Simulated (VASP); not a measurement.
# Ba3Zn2As4 (C2/m) in VASP: single point with PBEsol

Aim: the single point of Ba3Zn2As4 with PBEsol.

Program: VASP 6.6.1. These are calculated values, not measurements. Logs are shortened: lines on timing, memory, paths and dates and some standing lists are left out, and cuts for length are marked.

**1. The cell of the first run**

It takes space group C2/m (No. 12, monoclinic). Conventional cell: a = 16.755 Å, b = 4.454 Å, c = 7.156 Å, α = 90.00°, β = 113.15°, γ = 90.00°. Within 4.8 Å of Ba (site symmetry m) lie 8 As at 3.31 to 3.90 Å and 3 Zn at 3.41 to 3.50 Å and 7 Ba at 3.90 to 4.72 Å. Ba (site symmetry 2/m) has 6 As at 3.18 to 3.25 Å and 4 Zn at 3.73 Å and 2 Ba at 3.90 Å within 4.2 Å. Within 3.8 Å of Zn (site symmetry m) lie 4 As at 2.56 to 2.66 Å and 2 Zn at 3.32 Å and 5 Ba at 3.41 to 3.73 Å. As (site symmetry m) has 3 Zn at 2.56 to 2.60 Å and 4 Ba at 3.18 to 3.51 Å within 3.6 Å. As (site symmetry m) has 1 As at 2.45 Å and 1 Zn at 2.66 Å and 6 Ba at 3.25 to 3.41 Å within 3.5 Å.

**2. Single point, PBEsol**

File INCAR:

```
PREC     = Accurate       # precision mode
ENCUT    = 520            # plane-wave cutoff, eV
EDIFF    = 1E-7           # SCF threshold, eV
ISMEAR   = -1             # smearing method
SIGMA    = 0.1            # smearing width, eV
LREAL    = F              # projectors in reciprocal space
LASPH    = T              # aspherical terms in the spheres
NELM     = 60             # most SCF steps
ALGO     = Normal         # electronic algorithm
ISIF     = 2              # what is computed and relaxed
LWAVE    = F              # write WAVECAR
LCHARG   = F              # write CHGCAR
GGA      = PS             # functional
NBANDS   = 47             # bands
```

File KPOINTS:

```
regular mesh
0
Gamma
  6 6 4
```

File POSCAR:

```
Ba3Zn2As4
1.0
    0.0000000000      4.4543030000      0.0000000000
    8.3773220000     -2.2271510000      0.0000000000
    2.8130690000      0.0000000000     -6.5801990000
Ba Zn As
3 2 4
Direct
    0.1437000000      0.2874000000      0.4185600000
    0.8563000000      0.7126000000      0.5814400000
    0.0000000000      0.0000000000      0.0000000000
    0.3283800000      0.6567600000      0.9634100000
    0.6716200000      0.3432400000      0.0365900000
    0.2063800000      0.4127600000      0.8326700000
    0.7936200000      0.5872400000      0.1673300000
    0.4889500000      0.9779000000      0.6797200000
    0.5110500000      0.0221000000      0.3202800000
```

Potentials or basis: VASP PAW PBE potentials, release 64 (Ba_sv, Zn, As).

Command:

```
$ cat potpaw_PBE.64/Ba_sv/POTCAR potpaw_PBE.64/Zn/POTCAR potpaw_PBE.64/As/POTCAR > POTCAR
$ mpirun -np 1 vasp_std > vasp.out
```

OUTCAR:

```text
PREC = Accurate
   ENCUT = 520
   EDIFF = 1E-7
   ISMEAR = -1
   LREAL = F
   LASPH = T
   NELM = 60
   ISIF = 2
   GGA = PS

 ion  position               nearest neighbor table
   1  0.144  0.287  0.419-   7 3.31   7 3.31   8 3.37   8 3.37   9 3.41   9 3.41   5 3.41   5 3.41
                             4 3.50   6 3.51   3 3.90   2 4.49   3 4.52   2 4.72   2 4.72
   2  0.856  0.713  0.581-   6 3.31   6 3.31   9 3.37   9 3.37   8 3.41   8 3.41   4 3.41   4 3.41
                             5 3.50   7 3.51   3 3.90   1 4.49   3 4.52   1 4.72   1 4.72
   3  0.000  0.000  0.000-   6 3.18   7 3.18   8 3.25   9 3.25   9 3.25   8 3.25   5 3.73   4 3.73
                             4 3.73   5 3.73   2 3.90   1 3.90   2 4.52   1 4.52
   4  0.328  0.657  0.963-   6 2.56   7 2.60   7 2.60   8 2.66   2 3.41   2 3.41   1 3.50   3 3.73
                             3 3.73
   5  0.672  0.343  0.037-   7 2.56   6 2.60   6 2.60   9 2.66   1 3.41   1 3.41   2 3.50   3 3.73
                             3 3.73
   6  0.206  0.413  0.833-   4 2.56   5 2.60   5 2.60   3 3.18   2 3.31   2 3.31   1 3.51
   7  0.794  0.587  0.167-   5 2.56   4 2.60   4 2.60   3 3.18   1 3.31   1 3.31   2 3.51
   8  0.489  0.978  0.680-   9 2.45   4 2.66   3 3.25   3 3.25   1 3.37   1 3.37   2 3.41   2 3.41

   9  0.511  0.022  0.320-   8 2.45   5 2.66   3 3.25   3 3.25   2 3.37   2 3.37   1 3.41   1 3.41

  LATTYP: Found a base centered monoclinic cell.
 ALAT       =    16.7546440000
 B/A-ratio  =     0.2658548281
 C/A-ratio  =     0.4271223119
 COS(beta)  =    -0.3930908382

  Lattice vectors:

 A1 = (  -8.3773220000,  -2.2271520000,   0.0000000000)
 A2 = (  -8.3773220000,   2.2271510000,   0.0000000000)
 A3 = (   2.8130690000,   0.0000000000,  -6.5801990000)

Analysis of symmetry for initial positions (statically):
=====================================================================
 Subroutine PRICEL returns:
 Original cell was already a primitive cell.

 Routine SETGRP: Setting up the symmetry group for a
 base centered monoclinic supercell.

 Subroutine GETGRP returns: Found  4 space group operations
 (whereof  4 operations were pure point group operations)
 out of a pool of  4 trial point group operations.

The static configuration has the point symmetry C_2h.

Analysis of symmetry for dynamics (positions and initial velocities):
=====================================================================
 Subroutine PRICEL returns:
 Original cell was already a primitive cell.

 Routine SETGRP: Setting up the symmetry group for a
 base centered monoclinic supercell.

 Subroutine GETGRP returns: Found  4 space group operations
 (whereof  4 operations were pure point group operations)
 out of a pool of  4 trial point group operations.

The dynamic configuration has the point symmetry C_2h.

 Subroutine INISYM returns: Found  4 space group operations
 (whereof  4 operations are pure point group operations),
 and found     1 'primitive' translations

----------------------------------------------------------------------------------------

                                     Primitive cell

  volume of cell :     245.5410

  direct lattice vectors                    reciprocal lattice vectors
     0.000000000  4.454303000  0.000000000     0.059684931  0.224502015  0.025515616
     8.377322000 -2.227151000  0.000000000     0.119369889  0.000000000  0.051031243
     2.813069000  0.000000000 -6.580199000     0.000000000  0.000000000 -0.151971088

  length of vectors
     4.454303000  8.668317338  7.156282281     0.233697438  0.129820485  0.151971088

  position of ions in fractional coordinates (direct lattice)
     0.143700000  0.287400000  0.418560000
     0.856300000  0.712600000  0.581440000
     0.000000000  0.000000000  0.000000000
     0.328380000  0.656760000  0.963410000
     0.671620000  0.343240000  0.036590000
     0.206380000  0.412760000  0.832670000
     0.793620000  0.587240000  0.167330000
     0.488950000  0.977900000  0.679720000
     0.511050000  0.022100000  0.320280000

  ion indices of the primitive-cell ions
   primitive index   ion index
                 1           1
                 2           2
                 3           3
                 4           4
                 5           5
                 6           6
                 7           7
                 8           8
                 9           9

----------------------------------------------------------------------------------------

 KPOINTS: regular mesh

Automatic generation of k-mesh.
 Grid dimensions read from file:
 generate k-points for:    6    6    4

 Generating k-lattice:

  Cartesian coordinates                     Fractional coordinates (reciprocal lattice)
     0.009947489  0.037417003  0.004252603     0.166666667  0.000000000 -0.000000000
     0.019894982  0.000000000  0.008505207     0.000000000  0.166666667 -0.000000000
     0.000000000  0.000000000 -0.037992772     0.000000000  0.000000000  0.250000000

  Length of vectors
     0.038949573  0.021636747  0.037992772

  Shift w.r.t. Gamma in fractional coordinates (k-lattice)
     0.000000000  0.000000000  0.000000000

 Subroutine IBZKPT returns following result:
 ===========================================

 Found     47 irreducible k-points:

 Following reciprocal coordinates:
            Coordinates               Weight
  0.000000  0.000000  0.000000      1.000000
  0.166667  0.000000  0.000000      4.000000
  0.333333  0.000000  0.000000      4.000000
  0.500000  0.000000  0.000000      2.000000
  0.000000  0.166667 -0.000000      2.000000
  0.166667  0.166667 -0.000000      4.000000
[... 16 lines left out ...]
  0.500000  0.166667  0.250000      4.000000
 -0.333333  0.166667  0.250000      4.000000
 [... further k-points ...]
   k-points           NKPTS =     47   k-points in BZ     NKDIM =     47   number of bands    NBANDS=     47
   number of dos      NEDOS =    301   number of ions     NIONS =      9
   total plane-waves  NPLWV = 124416
   dimension x,y,z NGX =    36 NGY =   64 NGZ =   54
   dimension x,y,z NGXF=    72 NGYF=  128 NGZF=  108
   ions per type =               3   2   4
   NGX,Y,Z   is equivalent  to a cutoff of  13.44, 12.27, 12.54 a.u.
   NGXF,Y,Z  is equivalent  to a cutoff of  26.87, 24.55, 25.09 a.u.
 SYSTEM =  unknown system
   PREC   = accura    normal or accurate (medium, high low for compatibility)
   ISTART =      0    job   : 0-new  1-cont  2-samecut
   ICHARG =      2    charge: 1-file 2-atom 10-const
   ISPIN  =      1    spin polarized calculation?
   LNONCOLLINEAR =      F non collinear calculations
   LSORBIT =      F    spin-orbit coupling
   LASPH  =      T    aspherical Exc in radial PAW
   ENCUT  =  520.0 eV  38.22 Ry    6.18 a.u.   8.28 16.12 13.31*2*pi/ulx,y,z
   NELM   =     60;   NELMIN=  2; NELMDL= -5     # of ELM steps
   EDIFF  = 0.1E-06   stopping-criterion for ELM
   LREAL  =      F    real-space projection
   EDIFFG = 0.1E-05   stopping-criterion for IOM
   NSW    =      0    number of steps for IOM
   IBRION =     -1    ionic relax: 0-MD 1-quasi-New 2-CG
   NFREE  =      0    steps in history (QN), initial steepest desc. (CG)
   ISIF   =      2    stress and relaxation
   ISYM   =      2    0-nonsym 1-usesym 2-fastsym
   POTIM  = 0.5000    time-step for ionic-motion
   TEBEG  =    0.0;   TEEND  =   0.0 temperature during run
   PSTRESS=    0.0 pullay stress
   NELECT =      74.0000    total number of electrons
   NUPDOWN=      -1.0000    fix difference up-down
   EMIN   =  10.00;   EMAX   =-10.00  energy-range for DOS
   EFERMI =   0.00;   METHOD = LEGACY
   ISMEAR =    -1;   SIGMA  =   0.10  broadening in eV -4-tet -1-fermi 0-gaus
   EFERMI_NEDOS =   21; number of points for ismear=-14 and -15
   IALGO  =     38    algorithm
   IMIX   =      4    mixing-type and parameters
     AMIX     =   0.40;   BMIX     =  1.00
     AMIX_MAG =   1.60;   BMIX_MAG =  1.00
  volume/ion in A,a.u.               =      27.28       184.11
  Fermi-wavevector in a.u.,A,eV,Ry     =   1.097600  2.074163 16.391287  1.204726
  Thomas-Fermi vector in A             =   2.233963
   LORBIT       =      0    0 simple, 1 ext, 2 COOP (PROOUT), +10 PAW based schemes
   GGA     = PS    functional components
   LHFCALC =     F    Hartree Fock is set to
   AEXX    =    0.0000 exact exchange contribution
   IVDW    =     0    specifies the selected vdW correction
   LEPSILON=     F    determine dielectric tensor
   LRPA    =     F    only Hartree local field effects (RPA)
 non-spin polarized calculation
  energy-cutoff  :      520.00
  volume of cell :      245.54
 maximum number of plane-waves:      6638
 NGX is ok and might be reduce to    36
   NGX = 17   NGY = 33   NGZ = 27

 number of electron      73.9999985 magnetization

 Free energy of the ion-electron system (eV)
  ---------------------------------------------------
  ext. energy  EPLUGINS =         0.00000000
  ---------------------------------------------------
  free energy    TOTEN  =       -37.70251951 eV

  energy without entropy =      -37.67179959  energy(sigma->0) =      -37.68715955

 E-fermi :   3.1577     XC(G=0):  -9.5402

 val. band max:        3.1044815622   @ k =   0.0000   0.1667   0.2500
 cond. band min:       3.2428506529   @ k =   0.1667   0.3333   0.5000
 fundamental gap:      0.1383690907
 Fermi energy:         3.1576715987

 k-point     1 :       0.0000    0.0000    0.0000
  band No.  band energies     occupation
      1     -24.5184      2.00000
      2     -24.4914      2.00000
      3     -24.3960      2.00000
      4     -10.3344      2.00000
      5     -10.3186      2.00000
      6      -9.9562      2.00000
[... 39 lines left out ...]
     46       6.0080      0.00000
     47       6.4181      0.00000

 k-point     2 :       0.1667    0.0000    0.0000
  band No.  band energies     occupation
      1     -24.5127      2.00000
      2     -24.4880      2.00000
      3     -24.3915      2.00000
      4     -10.2871      2.00000
      5     -10.2713      2.00000
      6      -9.9817      2.00000
[... 39 lines left out ...]
     46       6.3781      0.00000
     47       6.8438      0.00000

 k-point     3 :       0.3333    0.0000    0.0000
  band No.  band energies     occupation
      1     -24.5010      2.00000
      2     -24.4813      2.00000
      3     -24.3825      2.00000
      4     -10.4035      2.00000
      5     -10.1823      2.00000
      6     -10.0331      2.00000
[... 39 lines left out ...]
     46       6.9803      0.00000
     47       7.0861      0.00000

 k-point     4 :       0.5000    0.0000    0.0000
  band No.  band energies     occupation
      1     -24.4949      2.00000
      2     -24.4781      2.00000
      3     -24.3780      2.00000
      4     -10.5295      2.00000
      5     -10.1291      2.00000
      6     -10.0883      2.00000
[... 939 lines left out ...]
     46       6.9382      0.00000
     47       7.2675      0.00000

 k-point    23 :       0.5000    0.1667    0.2500
  band No.  band energies     occupation
      1     -24.4914      2.00000
      2     -24.4794      2.00000
      3     -24.3802      2.00000
      4     -10.4712      2.00000
      5     -10.1592      2.00000
      6     -10.0817      2.00000
[... 39 lines left out ...]
     46       7.1993      0.00000
     47       7.6366      0.00000

 k-point    24 :      -0.3333    0.1667    0.2500
  band No.  band energies     occupation
      1     -24.4979      2.00000
      2     -24.4821      2.00000
      3     -24.3848      2.00000
      4     -10.3646      2.00000
      5     -10.2058      2.00000
      6     -10.0532      2.00000
[... 39 lines left out ...]
     46       6.9872      0.00000
     47       7.0952      0.00000

 [... further k-points ...]
[... 5 lines left out ...]
  --------------------------------------------------------------------------------------
  -------------------------------------------------------------------------------------
  Total        0.3240481     -0.4016971      0.7458469      0.0000000      0.0000000      0.0302380
  in kB        2.1144437     -2.6211104      4.8667193      0.0000001      0.0000001      0.1973057
  external PRESSURE =       1.4533509 kB  Pullay stress =       0.0000000 kB

 VOLUME and BASIS-vectors are now :
 -----------------------------------------------------------------------------
  energy-cutoff  :      520.00
  volume of cell :      245.54
      direct lattice vectors                 reciprocal lattice vectors
     0.000000000  4.454303000  0.000000000     0.059684931  0.224502015  0.025515616
     8.377322000 -2.227151000  0.000000000     0.119369889  0.000000000  0.051031243
     2.813069000  0.000000000 -6.580199000     0.000000000  0.000000000 -0.151971088

 POSITION                                       TOTAL-FORCE (eV/Angst)
 -----------------------------------------------------------------------------------
      3.58508      0.00000     -2.75421         0.016773      0.000000      0.109720
      7.60531      2.22715     -3.82599        -0.016773     -0.000000     -0.109720
      0.00000      0.00000      0.00000        -0.000000      0.000000      0.000000
      8.21203      0.00000     -6.33943         0.075188      0.000000      0.040822
      2.97836      2.22715     -0.24077        -0.075188     -0.000000     -0.040822
      5.80018      0.00000     -5.47913         0.035479     -0.000000     -0.089857
      5.39021      2.22715     -1.10106        -0.035479      0.000000      0.089857
     10.10428      0.00000     -4.47269         0.026138     -0.000000     -0.264180
      1.08611      2.22715     -2.10751        -0.026138      0.000000      0.264180
 -----------------------------------------------------------------------------------
    total drift:                                0.000000      0.000000      0.000000

  FREE ENERGIE OF THE ION-ELECTRON SYSTEM (eV)
  ---------------------------------------------------
  free  energy   TOTEN  =       -37.7025195107 eV

  energy  without entropy=      -37.6717995943  energy(sigma->0) =      -37.68715955
```

It took 7.1 min on 1 thread of Intel Xeon Platinum 8488C (Sapphire Rapids), shared host; peak memory 0.66 GiB.

What came out:

```
Free energy            : -37.7025 eV
Pressure               : 0.1 GPa
Largest force          : 0.265 eV/Å
Band gap on the k mesh : 0.14 eV (least direct gap 0.38 eV)
```

Forces in eV/Å, atoms in the order of the input:
```
Ba   0.017  0.000  0.110
Ba  -0.017  0.000 -0.110
Ba   0.000  0.000  0.000
Zn   0.075  0.000  0.041
Zn  -0.075  0.000 -0.041
As   0.035  0.000 -0.090
As  -0.035  0.000  0.090
As   0.026  0.000 -0.264
As  -0.026  0.000  0.264
```

Caveat: the PAW data sets were made with another functional, which shifts forces and pressure a little; spin-orbit coupling is left out, which moves the levels of the heavy elements.
